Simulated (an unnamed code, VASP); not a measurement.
# Cross-check of CsBr between VASP and the unnamed code

One calculation is typed for both programs; each brings its own data sets. How far apart do they land? The cell is taken from a series of runs on this material, whose earlier steps may have relaxed, scaled, displaced or heated it; both programs get it as it stands.

Method: plane waves, with VASP 6.6.1 beside it; BLYP with D3(BJ), in the unnamed code.

## Step 1: The structure

The structure is cubic, space group Pm-3m (No. 221). The conventional cell has a = 4.286 Å, b = 4.286 Å, c = 4.286 Å, α = 90.00°, β = 90.00°, γ = 90.00°. Cs has 8 Br at 3.71 Å nearest. Br has 8 Cs at 3.71 Å nearest. Farther neighbours and most contacts between anions are not listed.

## Step 2: unnamed code: relaxation of cell and atoms, BLYP with D3(BJ)

The unnamed code runs on its default PAW (the set named soft_2) files.

The relaxed volume is the usual yardstick between codes: in a stiff, nearly cubic crystal its relative difference is about their pressure difference at one cell divided by the bulk modulus.

input.yaml

```yaml
crystal:
  lattice:
    - [4.286, 0.0, 0.0]
    - [0.0, 4.286, 0.0]
    - [0.0, 0.0, 4.286]
  atoms:
    - { symbol: Cs, position: [0.0, 0.0, 0.0] }
    - { symbol: Br, position: [0.5, 0.5, 0.5] }
kpoints:
  mp_grid: { grid: [6, 6, 6] }
hamiltonian:
  xc: blyp
  dispersion: d3bj
scf:
  occupations: { method: gaussian, width: 0.02 }
output:
  forces: true
  stress: true
  eigenvalues: true
relax:
  adjacent_minimum: "off"
  f_tol: 0.005
  max_steps: 60
  cell: { stress_tol: 0.03 }
```

On the command line:

```bash
$ dft run input.yaml --threads 4 --pin off --max-ram 8192MiB --backend cpu --events-out ev --progress --plain --runs-dir out
```

Numbers of over 12 decimals in the logs are rounded to 6 here.

The log of the run:

```text
Engine: dft, x86_64-unknown-linux-gnu
Pseudopotentials: kind: paw
Pseudopotential: Cs, paw, valence charge 9, recommended cutoff 420 eV (normal), Cs.paw
Pseudopotential: Br, paw, valence charge 7, recommended cutoff 420 eV (normal), Br.paw
Functional definition: BLYP
  parameter beta = 0.0042
  parameter a = 0.04918
  parameter b = 0.132
  parameter c = 0.2533
  parameter d = 0.349
  exchange = b88_x(beta = beta)
  correlation = lyp_c(a = a, b = b, c = c, d = d)
Crystal: 2 atoms, lattice volume = 78.733 Å³
Basis set: ecut = 420 eV, 1551 PW (Γ), exchange–correlation on 60×60×60 points (8 copies of the dense FFT grid, shifted against one another)
Bands: 12, of which v1, the nominal top of the filled ones, is band 8 counted from 1 (7 counted from 0)
Symmetry: 48 space group operations
Space group: Pm-3m (ITA 221), of the structure as read, at distance tolerance 4.3e-5 Å
k-points: 20 of 216
Non-local potential: Cs, projectors of the file, l = 0: 3, l = 1: 2, l = 2: 2, l = 3: 2
Non-local potential: Br, projectors of the file, l = 0: 2, l = 1: 2, l = 2: 2
PAW form: soft (Blöchl's): semilocal exchange-correlation on the pseudo side does not see the compensation charge
PAW frozen core: Cs, regenerated for the run's functional, and the local potential with it (the file was generated under x = pbe(κ = 0.804, μ = 0.219515), c = pbe(β = 0.066725))
PAW frozen core: Br, regenerated for the run's functional, and the local potential with it (the file was generated under x = pbe(κ = 0.804, μ = 0.219515), c = pbe(β = 0.066725))
PAW one-centre angular grid: Cs, 194 points (default); XC on 64 Gauss nodes
PAW one-centre angular grid: Br, 110 points (default); XC on 64 Gauss nodes
Initial density: superposition of atomic densities (neutral atoms: chi_scale 0, normalization atom), corrected by the library's trained network
Initial wavefunctions: pseudopotential atomic-orbital guess
Functional: x = b88, c = lyp
SCF iter   1: F=—  HF=-8488.823970 eV  |F-HF|=—  |Δ(HF+E_count)|=         —  Δρ=3.20e-3  dr2=9.04e-3  ethr=1.77e-3  ⟨swp⟩=8.1  Hψ=1736  notcnv=0
preconditioner: auto → Resta (q_TF=auto, 2.092 Å⁻¹)  ε∞=2.7  [insulator: Δε(μ)=4.655 eV  Ē_g=11.843 eV  σ=0.020 eV  W_gap=1.00  n_scr=18 (ndim 8)  ℏωp=15.7 eV  f_vac=0.000  D(μ)=0.00/eV (n_scr^D=0)  ε∞_Penn≈2.7]
SCF iter   2: F=—  HF=-8488.820985 eV  |F-HF|=—  |Δ(HF+E_count)|=   2.98e-3  Δρ=1.05e-3  dr2=6.84e-4  ethr=5.65e-5  ⟨swp⟩=2.5  Hψ=601  notcnv=0
SCF iter   3: F=—  HF=-8488.820768 eV  |F-HF|=—  |Δ(HF+E_count)|=   2.18e-4  Δρ=2.28e-4  dr2=1.89e-5  ethr=4.27e-6  ⟨swp⟩=2.2  Hψ=385  notcnv=0
SCF iter   4: F=—  HF=-8488.820926 eV  |F-HF|=—  |Δ(HF+E_count)|=   1.58e-4  Δρ=2.90e-5  dr2=4.57e-7  ethr=1.18e-7  ⟨swp⟩=2.3  Hψ=415  notcnv=0
iter 5 did not close the SCF: its close was put off for the readings that it lacked (scf_convergence_deferred on its scf_iter line)
SCF iter   5: F=-8488.820926 eV  HF=-8488.820926 eV  |F-HF|=1.83e-8  |Δ(HF+E_count)|=   2.83e-7  Δρ=4.54e-6  dr2=1.83e-8  ethr=2.86e-9  ⟨swp⟩=2.5  Hψ=403  notcnv=0
SCF iter   6: F=-8488.820926 eV  HF=-8488.820926 eV  |F-HF|=2.29e-10  |Δ(HF+E_count)|=   2.17e-8  Δρ=8.59e-7  dr2=7.76e-10  ethr=1.14e-10  ⟨swp⟩=2.9  Hψ=952  notcnv=0
SCF 1 converged in 6 iterations: F = -8488.820926 eV  dr2 = 7.76e-10
  greatest PAW one-centre occupation: 0.927 electrons in one spin orbital (limit 2), on the Cs atom at site 0 (counted from 0), in its partial waves of l = 0
relax step   1: F+E_penalty+E_count = -8488.82092581 eV  Δ(F+E_penalty+E_count) = +0.000e0 eV  max|allowed force component| = 8.349e-30 eV/Å  Δτ_max = 0.0000 Å  P = +0.333 GPa  Ω = 78.733 Å³  (6 SCF iters, dr2 threshold 1.00e-7 eV, accepted)
[...]
relax step   2: F+E_penalty+E_count = -8488.82201610 eV  Δ(F+E_penalty+E_count) = -1.090e-3 eV  max|allowed force component| = 5.785e-30 eV/Å  Δτ_max = 0.0000 Å  P = +0.186 GPa  Ω = 79.431 Å³  energy of the carried Pulay correction = -3.869e-5 eV  (4 SCF iters, dr2 threshold 2.00e-7 eV, accepted)
[...]
relax step   3: F+E_penalty+E_count = -8488.82250334 eV  Δ(F+E_penalty+E_count) = -4.872e-4 eV  max|allowed force component| = 5.308e-30 eV/Å  Δτ_max = 0.0000 Å  P = +0.007 GPa  Ω = 80.330 Å³  energy of the carried Pulay correction = -8.803e-5 eV  (4 SCF iters, dr2 threshold 8.65e-8 eV, accepted)
[...]
relax step   4: F+E_penalty+E_count = -8488.82258247 eV  Δ(F+E_penalty+E_count) = -7.912e-5 eV  max|allowed force component| = 9.347e-31 eV/Å  Δτ_max = 0.0000 Å  P = +0.007 GPa  Ω = 80.330 Å³  stress off target by 6.76e-3 GPa  SCF on the basis re-selected at this cell (its energy is not comparable with the rows above)  (5 SCF iters)
basis re-selected at this cell: Δ(F+E_penalty+E_count) = -7.912e-5 eV, ΔP = -0.000 GPa vs the last step (what re-selecting the basis moved, of the pressure what is left beyond the Pulay correction that the steps carried, after the strain that the cell walked since its last selection, with what the two solves' SCF thresholds leave and, on support functions, any second-order correction that the steps lacked; it is no m [...]
SCF converged after 5 iterations
Free energy (F): -8488.822582 eV
Harris-Foulkes:  -8488.822582 eV  (|F-HF|=2.00e-11)
Internal energy: -8488.822582 eV  (E = F + TS)
E sigma→0 (E₀):  -8488.822582 eV
Fermi energy:    5.513865 eV
--- Per-component energies (eV) ---
  E_band       = -54.836507
  E_kinetic    = 277.700133
  E_local      = -424.201518  (includes V_loc(G=0)·N_el)
  E_nonlocal   = 101.901346
  E_hartree    = 124.968892
  E_xc         = -437.123730
  E_vxc        = -226.788644  (∫ρ·V_xc dr)
  E_paw        = -7347.082215  (= ΣΔE_a)
  E_vpaw       = -33.385624  (= ΣTr[D̂ρ^β])
  E_aug_tail   = -0.000002  (compensation charges beyond the density's cutoff)
  E_ewald      = -784.081025
  E_disp       = -1.065353  (pairwise vdW)
  E_core_change = 0.160890  (= ΣΔE_core)
  E_smearing   = -0.000000  (= −TS)
  E_closure    = 0.000000  (closes the sum)
  Σ components = -8488.822582   (vs F -8488.822582, Δ=0.00e0)
--- Forces (eV/Å), atoms counted from 1 ---
  atom   1  Cs     0.00000000     0.00000000    -0.00000000
  atom   2  Br     0.00000000    -0.00000000    -0.00000000
  max |Σ_I F_I| component: 1.81e-30 eV/Å
--- Stress (GPa, compression-positive) ---
        0.006755       0.000000       0.000000
        0.000000       0.006755       0.000000
        0.000000       0.000000       0.006755
  P = ⅓ Tr σ = 0.0068 GPa (0.068 kbar)
--- Band table (eV; the first three rows and the last of 20) ---
  k-point 0: bands = [... 4 lower, -3.1682, 3.2594, 3.2594, 3.2594, 7.7678, 8.2582, 8.2582, 12.2971]
  k-point 1: bands = [... 4 lower, -3.1444, 2.8723, 3.2128, 3.2128, 8.4057, 8.4271, 8.8370, 12.1482]
  k-point 2: bands = [... 4 lower, -3.0956, 2.2606, 3.1165, 3.1165, 8.8730, 9.7167, 10.1788, 12.0372]
  k-point 19: bands = [... 4 lower, -3.5500, 2.1512, 2.1512, 2.1512, 11.5232, 11.5232, 11.5232, 12.4233]
--- Relaxed structure (3 steps of the walk, 3 accepted, 1 SCFs on fresh bases) ---
  F+E_penalty+E_count = -8488.82258247 eV   max|allowed force component| = 9.347e-31 eV/Å   (the final SCF, on the basis selected at the relaxed cell)
  cell:  # Å, volume = 80.3301 Å³
    - [4.314788, 0, 0]
    - [0, 4.314788, 0]
    - [0, 0, 4.314788]
  atoms:
    - { symbol: Cs, position: [0, 0, 0] }
    - { symbol: Br, position: [0.5, 0.5, 0.5] }
```

Elapsed: 1.5 s, on 4 threads of Intel Xeon 6975P-C (Granite Rapids), shared host; peak memory 0.44 GiB.

The column dr2 measures how far the density is from self-consistency, as an energy; F and HF (Harris–Foulkes) agree once it is small.

## Step 3: VASP: relaxation of cell and atoms, BLYP with D3(BJ)

The same cell, functional (in two slightly different forms), mesh and smearing now go to VASP, with its own data sets.

Lines of VASP's logs that name or quote its potential files are left out.

INCAR

```
SYSTEM = CsBr
AGGAC    = 1.0          
AGGAX    = 1.0          
ALDAC    = 0.0          
ALDAX    = 1.0          
ALGO     = Normal         ! electronic algorithm
EDIFF    = 1E-7           ! SCF threshold, eV
EDIFFG   = -0.005         ! ionic threshold
ENCUT    = 600            ! plane-wave cutoff, eV
GGA      = B5             ! functional
IBRION   = 2              ! ionic algorithm
ISIF     = 3              ! what is computed and relaxed
ISMEAR   = 0              ! smearing method
IVDW     = 12             ! dispersion correction
LASPH    = .TRUE.         ! aspherical terms in the spheres
LCHARG   = .FALSE.        ! write CHGCAR
LREAL    = .FALSE.        ! projectors in reciprocal space
LWAVE    = .FALSE.        ! write WAVECAR
NELM     = 100            ! most SCF steps
NSW      = 80             ! ionic steps
PREC     = Accurate       ! precision mode
SIGMA    = 0.02           ! smearing width, eV
VDW_A1   = 0.4298       
VDW_A2   = 4.2359       
VDW_S6   = 1.0          
VDW_S8   = 2.6996
```

POSCAR

```
CsBr
1.0
    4.2860000000      0.0000000000      0.0000000000
    0.0000000000      4.2860000000      0.0000000000
    0.0000000000      0.0000000000      4.2860000000
Cs Br
1 1
Direct
    0.0000000000      0.0000000000      0.0000000000
    0.5000000000      0.5000000000      0.5000000000
```

KPOINTS

```
k-points
0
G
  6 6 6
  0 0 0
```

The projector-augmented-wave data sets are Cs_sv and Br (PBE family, release 64).

On the command line:

```bash
$ mpirun -np 1 vasp_std > vasp.out
```

The log of the run:

```text
[banner, memory and clock lines left out]
POSCAR found type information on POSCAR CsBr
 POSCAR found :  2 types and       2 ions
|                                                                             |
|                                                                             |
|     You enforced a specific xc type in the INCAR file but a different       |
|     [... a line on the potential file left out ...]
|     I HOPE YOU KNOW WHAT YOU ARE DOING!                                     |
|                                                                             |

 LDA part: xc-table for (Slater(with rela. corr.)+VWN5), standard interpolation
 POSCAR, INCAR and KPOINTS ok, starting setup
 FFT: planning ... GRIDC
 FFT: planning ... GRID_SOFT
 FFT: planning ... GRID
 WAVECAR not read
 entering main loop
N       E                     dE             d eps       ncg     rms          rms(c)
DAV:   1     0.107340049181E+03    0.10734E+03   -0.73088E+03   480   0.127E+03
DAV:   2     0.212916904301E+01   -0.10521E+03   -0.99899E+02   716   0.195E+02
DAV:   3    -0.570470588123E+01   -0.78339E+01   -0.78131E+01   596   0.606E+01
DAV:   4    -0.578302115961E+01   -0.78315E-01   -0.78285E-01   564   0.722E+00
DAV:   5    -0.578371846896E+01   -0.69731E-03   -0.69723E-03   596   0.667E-01    0.194E+00
DAV:   6    -0.550346087148E+01    0.28026E+00   -0.43538E-01   544   0.340E+00    0.114E+00
DAV:   7    -0.545476100340E+01    0.48700E-01   -0.20238E-01   596   0.237E+00    0.594E-01
DAV:   8    -0.545453322129E+01    0.22778E-03   -0.11522E-02   556   0.837E-01    0.953E-02
DAV:   9    -0.545456426041E+01   -0.31039E-04   -0.17768E-03   568   0.274E-01    0.766E-02
DAV:  10    -0.545464822229E+01   -0.83962E-04   -0.14026E-04   548   0.114E-01    0.104E-02
DAV:  11    -0.545465522845E+01   -0.70062E-05   -0.14269E-05   584   0.338E-02    0.354E-03
DAV:  12    -0.545465556465E+01   -0.33620E-06   -0.30341E-06   568   0.121E-02    0.103E-03
DAV:  13    -0.545465554774E+01    0.16903E-07   -0.10944E-07   412   0.273E-03
   1 F= -.65399430E+01 E0= -.65399430E+01  d E =-.653994E+01
       N       E                     dE             d eps       ncg     rms          rms(c)
DAV:   1    -0.549317651524E+01   -0.38521E-01   -0.40029E-01   480   0.404E+00    0.657E-01
DAV:   2    -0.547579131139E+01    0.17385E-01   -0.27017E-02   496   0.968E-01    0.264E-01
DAV:   3    -0.547198044003E+01    0.38109E-02   -0.12076E-02   480   0.643E-01    0.954E-02
DAV:   4    -0.547185325250E+01    0.12719E-03   -0.37244E-04   512   0.126E-01    0.315E-02
DAV:   5    -0.547184639120E+01    0.68613E-05   -0.30345E-05   540   0.368E-02    0.178E-02
DAV:   6    -0.547184454021E+01    0.18510E-05   -0.19469E-06   556   0.112E-02    0.409E-03
DAV:   7    -0.547184441000E+01    0.13020E-06   -0.28955E-07   536   0.270E-03    0.186E-03
DAV:   8    -0.547184470421E+01   -0.29420E-06   -0.82658E-08   280   0.199E-03    0.135E-04
DAV:   9    -0.547184469846E+01    0.57493E-08   -0.12321E-08   288   0.758E-04
   2 F= -.65421351E+01 E0= -.65421351E+01  d E =-.219216E-02
       N       E                     dE             d eps       ncg     rms          rms(c)
DAV:   1    -0.548994972805E+01   -0.18105E-01   -0.15737E-01   480   0.253E+00    0.413E-01
DAV:   2    -0.548311069457E+01    0.68390E-02   -0.10677E-02   496   0.607E-01    0.165E-01
DAV:   3    -0.548162076290E+01    0.14899E-02   -0.47214E-03   480   0.401E-01    0.602E-02
DAV:   4    -0.548156722928E+01    0.53534E-04   -0.14902E-04   508   0.796E-02    0.197E-02
DAV:   5    -0.548156415238E+01    0.30769E-05   -0.12203E-05   504   0.231E-02    0.111E-02
DAV:   6    -0.548156303596E+01    0.11164E-05   -0.77756E-07   556   0.704E-03    0.254E-03
DAV:   7    -0.548156298521E+01    0.50750E-07   -0.11831E-07   360   0.174E-03
   3 F= -.65425891E+01 E0= -.65425891E+01  d E =-.264616E-02
[... lines that VASP prints between these steps are left out, but for these:]
 reached required accuracy - stopping structural energy minimisation
```

From OUTCAR (step 3):

```text
 ion  position               nearest neighbor table
   1  0.000  0.000  0.000-
   2  0.500  0.500  0.500-

----------------------------------------------------------------------------------------

  volume of cell :      78.7329

  direct lattice vectors                    reciprocal lattice vectors
     4.286000000  0.000000000  0.000000000     0.233317779  0.000000000  0.000000000
     0.000000000  4.286000000  0.000000000     0.000000000  0.233317779  0.000000000
     0.000000000  0.000000000  4.286000000     0.000000000  0.000000000  0.233317779

 Following reciprocal coordinates:
            Coordinates               Weight
  0.000000  0.000000  0.000000      1.000000
  0.166667  0.000000  0.000000      6.000000
  0.333333  0.000000  0.000000      6.000000
  0.500000  0.000000  0.000000      3.000000
  0.166667  0.166667  0.000000     12.000000
  0.333333  0.166667  0.000000     24.000000
  0.500000  0.166667  0.000000     12.000000
  0.333333  0.333333  0.000000     12.000000
  0.500000  0.333333  0.000000     12.000000
  0.500000  0.500000  0.000000      3.000000
  0.166667  0.166667  0.166667      8.000000
  0.333333  0.166667  0.166667     24.000000
  0.500000  0.166667  0.166667     12.000000
  0.333333  0.333333  0.166667     24.000000
  0.500000  0.333333  0.166667     24.000000
  0.500000  0.500000  0.166667      6.000000
  0.333333  0.333333  0.333333      8.000000
[...]
1     -19.8552      2.00000
      2     -12.4100      2.00000
      3      -6.6543      2.00000
      4      -6.5500      2.00000
      5      -6.4639      2.00000
      6      -0.5930      2.00000
      7      -0.2573      2.00000
      8      -0.1455      2.00000
      9       5.3923      0.00000
     10       5.4863      0.00000
     11       5.8554      0.00000
     12       8.3083      0.00000

 k-point     6 :       0.3333    0.1667    0.0000
  band No.  band energies     occupation
      1     -19.8318      2.00000
      2     -12.4022      2.00000
      3      -6.8282      2.00000
      4      -6.5811      2.00000
      5      -6.4200      2.00000
      6      -0.9672      2.00000
      7      -0.3459      2.00000
      8      -0.1958      2.00000
      9       5.7595      0.00000
     10       6.2624      0.00000
     11       7.0167      0.00000
     12       8.0525      0.00000

 k-point     7 :       0.5000    0.1667    0.0000
  band No.  band energies     occupation
      1     -19.8199      2.00000
      2     -12.3989      2.00000
      3      -6.9158      2.00000
      4      -6.5892      2.00000
      5      -6.3976      2.00000
      6      -1.1434      2.00000
      7      -0.3774      2.00000
      8      -0.2230      2.00000
      9       5.9524      0.00000
     10       6.7809      0.00000
     11       7.2502      0.00000
     12       8.1995      0.00000

 k-point     8 :       0.3333    0.3333    0.0000
  band No.  band energies     occupation
      1     -19.8100      2.00000
      2     -12.3639      2.00000
      3      -6.9267      2.00000
      4      -6.8261      2.00000
      5      -6.3852      2.00000
      6      -0.8191      2.00000
      7      -0.5229      2.00000
      8      -0.1474      2.00000
      9       5.5924      0.00000
     10       6.0586      0.00000
     11       7.4580      0.00000
     12       8.0696      0.00000

------------------------ aborting loop because EDIFF is reached ----------------------------------------

 Edisp (eV)   -1.06103

 E8    (eV) :    -0.8377

  FORCE on cell =-STRESS in cart. coord.  units (eV):
  Direction    XX          YY          ZZ          XY          YZ          ZX
  --------------------------------------------------------------------------------------
  augment   -19.59027   -19.59027   -19.59027     0.00000    -0.00000     0.00000
  -------------------------------------------------------------------------------------
  Total       0.00802     0.00802     0.00802    -0.00000    -0.00000     0.00000
  in kB       0.15934     0.15934     0.15934    -0.00000    -0.00000     0.00000
  external pressure =        0.16 kB  Pullay stress =        0.00 kB

 VOLUME and BASIS-vectors are now :
 -----------------------------------------------------------------------------
  energy-cutoff  :      600.00
  volume of cell :       80.67
      direct lattice vectors                 reciprocal lattice vectors
     4.320831121  0.000000000 -0.000000000     0.231436956  0.000000000 -0.000000000
    -0.000000000  4.320831121 -0.000000000     0.000000000  0.231436956  0.000000000
     0.000000000  0.000000000  4.320831121     0.000000000  0.000000000  0.231436956

 POSITION                                       TOTAL-FORCE (eV/Angst)
 -----------------------------------------------------------------------------------
      0.00000      0.00000      0.00000         0.000000      0.000000      0.000000
      2.16042      2.16042      2.16042        -0.000000      0.000000      0.000000
 -----------------------------------------------------------------------------------
    total drift:                                0.000000      0.000000      0.000000

  FREE ENERGIE OF THE ION-ELECTRON SYSTEM (eV)
  ---------------------------------------------------
  free  energy   TOTEN  =        -6.5425891265 eV

  energy  without entropy=       -6.5425891265  energy(sigma->0) =       -6.54258913

 reached required accuracy - stopping structural energy minimisation

[... 12 further parts left out ...]
```

## Step 4: Comparison

Known differences besides the potentials themselves: the cutoff is 420 eV in the unnamed code and 600 eV in VASP; the unnamed code makes its cores anew for this functional, VASP keeps those of its PBE data sets; VASP's log shows a relativistic correction to its local exchange, the unnamed code's none; the unnamed code adds a Pulay correction to the stress that steers its cell, VASP none. Total energies have different zeros and are not compared.

Compared:

```
                                         quantity  unnamed  VASP  difference
                                      volume (Å³)   80.33  80.67     -0.42 %
edge a after relaxation, in the typed setting (Å)   4.315  4.321     -0.14 %
```

## Step 5: What came out

```json
{"difference in volume (relaxation of cell and atoms, BLYP with D3(BJ))": "-0.42 %"}
```

What this shows: The difference in volume is -0.42 % (relaxation of cell and atoms, BLYP with D3(BJ)), within the 1.2 % picked in this series as the mark of a large difference, as far as the stopping tolerances let one tell. Such differences can come from data sets, numerical settings and the points named under the comparisons, not from the functional's error against experiment.

[Lines on the potential files, build, host, timing and source positions are cut from VASP's logs without a mark.]

[Logs are printed without paths, hosts, clocks, repeated set-up lines and the standing remarks that a program may print on its own settings, such as how far it seeks lower states.]

[Hosts, paths, dates, database ids (printed as entryN), source tags and the programs' standing remarks are cut or masked in the printed files.]

[VASP runs that did not converge can be left out without a line of their own.]
